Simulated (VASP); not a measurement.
# InAg3 (Cmmm) in VASP: a series of runs

Runs on InAg3. Level: PBEsol. Tasks: single point.

Everything below comes from runs of VASP 6.6.1. Logs are shortened: lines on timing, memory, paths and dates and some standing lists are left out, and cuts for length are marked.

### 1 The cell of the first run

Symmetry: Cmmm, No. 65, orthorhombic system. Conventional cell: a = 3.040 Å, b = 5.086 Å, c = 9.659 Å, α = 90.00°, β = 90.00°, γ = 90.00°. Within 3.8 Å of In (site symmetry mmm) lie 8 Ag at 2.91 to 3.55 Å and 6 In at 2.96 to 3.04 Å. Ag (site symmetry mm2) has 10 Ag at 2.80 to 3.46 Å and 4 In at 2.91 to 3.55 Å within 3.7 Å. Ag (site symmetry mmm) has 14 Ag at 2.80 to 3.46 Å within 3.7 Å.

### 2 Single point, PBEsol (18.67 Å³/atom)

The input, INCAR:

```
SYSTEM = InAg3
PREC = Accurate
ENCUT = 520
EDIFF = 1E-6
ISMEAR = -1
SIGMA = 0.05
LREAL = .FALSE.
LASPH = .TRUE.
NELM = 60
ALGO = Fast
ISIF = 2
LWAVE = .FALSE.
LCHARG = .FALSE.
GGA = PS
NBANDS = 31
```

The input, KPOINTS:

```
regular mesh
0
G
  10 10 3
  0 0 0
```

The input, POSCAR:

```
InAg3
1.0
    1.5202236005     -2.5431534557      0.0000000000
    1.5202236005      2.5431534557      0.0000000000
    0.0000000000      0.0000000000      9.6586739710
In Ag
1 3
Direct
    0.0000000000      0.0000000000      0.0000000000
    0.5000000000      0.5000000000      0.2571290000
    0.0000000000      0.0000000000      0.5000000000
    0.5000000000      0.5000000000      0.7428710000
```

Potentials or basis: VASP PAW PBE potentials, release 64 (In_d, Ag).

Launch:

```console
> cat potpaw_PBE.64/In_d/POTCAR potpaw_PBE.64/Ag/POTCAR > POTCAR
> mpirun -np 1 vasp_std > vasp.out
```

OUTCAR:

```text
SYSTEM = InAg3
   PREC = Accurate
   ENCUT = 520
   EDIFF = 1E-6
   ISMEAR = -1
   LREAL = .FALSE.
   LASPH = .TRUE.
   NELM = 60
   ISIF = 2
   GGA = PS

 ion  position               nearest neighbor table
   1  0.000  0.000  0.000-   2 2.91   4 2.91   2 2.91   4 2.91   2 3.55   4 3.55   2 3.55   4 3.55

   2  0.500  0.500  0.257-   3 2.80   3 2.80   1 2.91   1 2.91   3 3.46   3 3.46   1 3.55   1 3.55

   3  0.000  0.000  0.500-   2 2.80   4 2.80   2 2.80   4 2.80   2 3.46   4 3.46   2 3.46   4 3.46

   4  0.500  0.500  0.743-   3 2.80   3 2.80   1 2.91   1 2.91   3 3.46   3 3.46   1 3.55   1 3.55

  LATTYP: Found a base centered orthorhombic cell.
 ALAT       =     3.0404472010
 B/A-ratio  =     1.6728811833
 C/A-ratio  =     3.1767280707

  Lattice vectors:

 A1 = (   1.5202236005,  -2.5431534557,   0.0000000000)
 A2 = (   1.5202236005,   2.5431534557,   0.0000000000)
 A3 = (   0.0000000000,   0.0000000000,   9.6586739710)

Analysis of symmetry for initial positions (statically):
=====================================================================
 Subroutine PRICEL returns:
 Original cell was already a primitive cell.

 Routine SETGRP: Setting up the symmetry group for a
 base centered orthorhombic supercell.

 Subroutine GETGRP returns: Found  8 space group operations
 (whereof  8 operations were pure point group operations)
 out of a pool of  8 trial point group operations.

The static configuration has the point symmetry D_2h.

Analysis of symmetry for dynamics (positions and initial velocities):
=====================================================================
 Subroutine PRICEL returns:
 Original cell was already a primitive cell.

 Routine SETGRP: Setting up the symmetry group for a
 base centered orthorhombic supercell.

 Subroutine GETGRP returns: Found  8 space group operations
 (whereof  8 operations were pure point group operations)
 out of a pool of  8 trial point group operations.

The dynamic configuration has the point symmetry D_2h.

 Subroutine INISYM returns: Found  8 space group operations
 (whereof  8 operations are pure point group operations),
 and found     1 'primitive' translations

----------------------------------------------------------------------------------------

[... 92 lines left out ...]
   LSORBIT =      F    spin-orbit coupling
   LASPH  =      T    aspherical Exc in radial PAW
   ENCUT  =  520.0 eV  38.22 Ry    6.18 a.u.   5.51  5.51 17.96*2*pi/ulx,y,z
   NELM   =     60;   NELMIN=  2; NELMDL= -5     # of ELM steps
   EDIFF  = 0.1E-05   stopping-criterion for ELM
   LREAL  =      F    real-space projection
   EDIFFG = 0.1E-04   stopping-criterion for IOM
   NSW    =      0    number of steps for IOM
   IBRION =     -1    ionic relax: 0-MD 1-quasi-New 2-CG
   NFREE  =      0    steps in history (QN), initial steepest desc. (CG)
   ISIF   =      2    stress and relaxation
   ISYM   =      2    0-nonsym 1-usesym 2-fastsym
   POTIM  = 0.5000    time-step for ionic-motion
   TEBEG  =    0.0;   TEEND  =   0.0 temperature during run
   PSTRESS=    0.0 pullay stress
   NELECT =      46.0000    total number of electrons
   NUPDOWN=      -1.0000    fix difference up-down
   EMIN   =  10.00;   EMAX   =-10.00  energy-range for DOS
   EFERMI =   0.00;   METHOD = LEGACY
   ISMEAR =    -1;   SIGMA  =   0.05  broadening in eV -4-tet -1-fermi 0-gaus
   EFERMI_NEDOS =   21; number of points for ismear=-14 and -15
   IALGO  =     68    algorithm
   IMIX   =      4    mixing-type and parameters
     AMIX     =   0.40;   BMIX     =  1.00
     AMIX_MAG =   1.60;   BMIX_MAG =  1.00
  volume/ion in A,a.u.               =      18.67       126.00
  Fermi-wavevector in a.u.,A,eV,Ry     =   1.392895  2.632189 26.397417  1.940155
  Thomas-Fermi vector in A             =   2.516593
   LORBIT       =      0    0 simple, 1 ext, 2 COOP (PROOUT), +10 PAW based schemes
   GGA     = PS    functional components
   LHFCALC =     F    Hartree Fock is set to
   AEXX    =    0.0000 exact exchange contribution
   IVDW    =     0    specifies the selected vdW correction
   LEPSILON=     F    determine dielectric tensor
   LRPA    =     F    only Hartree local field effects (RPA)
 non-spin polarized calculation
 RMM-DIIS sequential band-by-band and
  energy-cutoff  :      520.00
  volume of cell :       74.68
 maximum number of plane-waves:      2043
 NGX is ok and might be reduce to    24
   NGX = 11   NGY = 11   NGZ = 35

 number of electron      45.9999986 magnetization

 Free energy of the ion-electron system (eV)
  ---------------------------------------------------
  ext. energy  EPLUGINS =         0.00000000
  ---------------------------------------------------
  free energy    TOTEN  =       -12.62280262 eV

  energy without entropy =      -12.61474803  energy(sigma->0) =      -12.61877533

 E-fermi :   8.3582     XC(G=0): -11.9484

 val. band max:        8.3474474115   @ k =   0.5000   0.3000   0.0000
 cond. band min:       8.4677438654   @ k =  -0.2000   0.1000   0.0000
 fundamental gap:      0.1202964539
 Fermi energy:         8.3581553151

 k-point     1 :       0.0000    0.0000    0.0000
  band No.  band energies     occupation
      1      -6.8417      2.00000
      2      -6.7635      2.00000
      3      -6.6283      2.00000
      4      -6.2465      2.00000
      5      -6.2034      2.00000
      6      -1.6081      2.00000
[... 805 lines left out ...]
     30      14.8162      0.00000
     31      15.0732      0.00000

 [... further k-points ...]

------------------------ aborting loop because EDIFF is reached ----------------------------------------

  FORCE on cell =-STRESS in cart. coord.  units (eV):
  Direction    XX          YY          ZZ          XY          YZ          ZX
  --------------------------------------------------------------------------------------
  -------------------------------------------------------------------------------------
  Total       -0.1633686     -1.0297457     -0.7728270      0.0000000      0.0000000      0.0000000
  in kB       -3.5047061    -22.0908800    -16.5792680      0.0000000      0.0000000      0.0000000
  external PRESSURE =     -14.0582847 kB  Pullay stress =       0.0000000 kB

 VOLUME and BASIS-vectors are now :
 -----------------------------------------------------------------------------
  energy-cutoff  :      520.00
  volume of cell :       74.68
      direct lattice vectors                 reciprocal lattice vectors
     1.520223601 -2.543153456  0.000000000     0.328898986 -0.196606303  0.000000000
     1.520223601  2.543153456  0.000000000     0.328898986  0.196606303  0.000000000
     0.000000000  0.000000000  9.658673971     0.000000000  0.000000000  0.103533881

 POSITION                                       TOTAL-FORCE (eV/Angst)
 -----------------------------------------------------------------------------------
      0.00000      0.00000      0.00000         0.000000      0.000000      0.000000
      1.52022      0.00000      2.48353        -0.000000     -0.000000      0.056549
      0.00000      0.00000      4.82934         0.000000     -0.000000      0.000000
      1.52022      0.00000      7.17515        -0.000000     -0.000000     -0.056549
 -----------------------------------------------------------------------------------
    total drift:                                0.000000     -0.000000      0.000000

  FREE ENERGIE OF THE ION-ELECTRON SYSTEM (eV)
  ---------------------------------------------------
  free  energy   TOTEN  =       -12.6228026241 eV

  energy  without entropy=      -12.6147480275  energy(sigma->0) =      -12.61877533
```

OSZICAR:

```text
N       E                     dE             d eps       ncg     rms          rms(c)
DAV:   1     0.391716183321E+03    0.39172E+03   -0.22302E+04  3851   0.178E+03
DAV:   2     0.126961456560E+02   -0.37902E+03   -0.35549E+03  3914   0.436E+02
DAV:   3    -0.132116725312E+02   -0.25908E+02   -0.25382E+02  4481   0.116E+02
DAV:   4    -0.138147225014E+02   -0.60305E+00   -0.60261E+00  4288   0.164E+01
DAV:   5    -0.138386800573E+02   -0.23958E-01   -0.23957E-01  5664   0.343E+00    0.949E+00
RMM:   6    -0.126942943139E+02    0.11444E+01   -0.39299E+00  4096   0.125E+01    0.592E+00
RMM:   7    -0.126391256747E+02    0.55169E-01   -0.14047E-01  4589   0.334E+00    0.335E+00
RMM:   8    -0.126232899387E+02    0.15836E-01   -0.39731E-02  4776   0.143E+00    0.563E-01
RMM:   9    -0.126226800474E+02    0.60989E-03   -0.82339E-03  5395   0.884E-01    0.188E-01
RMM:  10    -0.126227704254E+02   -0.90378E-04   -0.21577E-03  5600   0.347E-01    0.167E-01
RMM:  11    -0.126228255584E+02   -0.55133E-04   -0.62093E-04  4794   0.215E-01    0.121E-01
RMM:  12    -0.126227965956E+02    0.28963E-04   -0.24211E-04  5539   0.130E-01    0.144E-02
RMM:  13    -0.126228023276E+02   -0.57320E-05   -0.78440E-05  6018   0.526E-02    0.303E-02
RMM:  14    -0.126228029423E+02   -0.61473E-06   -0.13521E-05  5064   0.217E-02    0.156E-02
RMM:  15    -0.126228026241E+02    0.31824E-06   -0.25537E-06  2621   0.121E-02
   1 F= -.12622803E+02 E0= -.12618775E+02  d E =-.805460E-02
```

Wall time 2.9 min (1 thread of Intel Xeon Platinum 8175M at 2.50GHz (Skylake/Cascade Lake), shared host); peak memory 0.28 GiB.

Results:

* Free energy: -12.6228 eV
* Pressure: -1.4 GPa
* Largest force: 0.057 eV/Å
* Band gap on the k mesh: zero (bands 23 and 24 overlap by 4.67 eV)

Forces on the atoms (eV/Å):
```
In   0.000  0.000  0.000
Ag   0.000  0.000  0.057
Ag   0.000  0.000  0.000
Ag   0.000  0.000 -0.057
```

Caveat: the PAW data sets were made with another functional, which shifts forces and pressure a little; spin-orbit coupling is left out, which moves the levels of the heavy elements.

### 3 Single point, PBEsol (19.07 Å³/atom)

This run uses another cell than the first one, of 19.07 Å³/atom.

The input, INCAR:

```
SYSTEM = InAg3
PREC = Accurate ; ENCUT = 520
EDIFF = 1E-7 ; ISMEAR = -1
SIGMA = 0.05 ; LREAL = .False.
LASPH = .True. ; NELM = 100
ALGO = Fast ; ISIF = 2
LWAVE = .False. ; LCHARG = .False.
GGA = PS ; NBANDS = 31
```

The input, KPOINTS:

```
regular mesh
0
Gamma
  10 10 3
  0 0 0
```

The input, POSCAR:

```
InAg3
1.0
    1.5309297532     -2.5610635772      0.0000000000
    1.5309297532      2.5610635772      0.0000000000
    0.0000000000      0.0000000000      9.7266950429
In Ag
1 3
Direct
    0.0000000000      0.0000000000      0.0000000000
    0.5000000000      0.5000000000      0.2571290000
    0.0000000000      0.0000000000      0.5000000000
    0.5000000000      0.5000000000      0.7428710000
```

Potentials or basis: VASP PAW PBE potentials, release 64 (In_d, Ag).

Launch:

```console
> cat potpaw_PBE.64/In_d/POTCAR potpaw_PBE.64/Ag/POTCAR > POTCAR
> mpirun -np 1 vasp_std > vasp.out
```

Wall time 3.2 min (1 thread of Intel Xeon Platinum 8175M at 2.50GHz (Skylake/Cascade Lake), shared host); peak memory 0.28 GiB.

It converged, with:

```yaml
Free_energy: -12.6011 eV
Pressure: -3.1 GPa
Largest_force: 0.075 eV/Å
Band_gap_on_the_k_mesh: zero (bands 23 and 24 overlap by 4.56 eV)
```

Forces on the atoms (eV/Å):
```
In   0.000  0.000  0.000
Ag   0.000  0.000  0.075
Ag   0.000  0.000  0.000
Ag   0.000  0.000 -0.075
```

Stress tensor (GPa, compression positive):
```
-2.19  0.00  0.00
 0.00 -3.64  0.00
 0.00  0.00 -3.44
```

Levels at points of the mesh, in eV from the Fermi level:
```
           k point  band 21  band 22  band 23  band 24  band 25  band 26
(0.00, 0.00, 0.00)    -3.72    -3.28    -2.90    -1.32     1.22     8.75
(0.50, 0.00, 0.00)    -2.51    -2.04    -0.43     0.43     1.74     2.70
(0.50, 0.50, 0.00)    -2.77    -1.83     0.70     1.43     1.51     2.38
```

Caveat: the cell stands under tension; the PAW data sets were made with another functional, which shifts forces and pressure a little; spin-orbit coupling is left out, which moves the levels of the heavy elements.
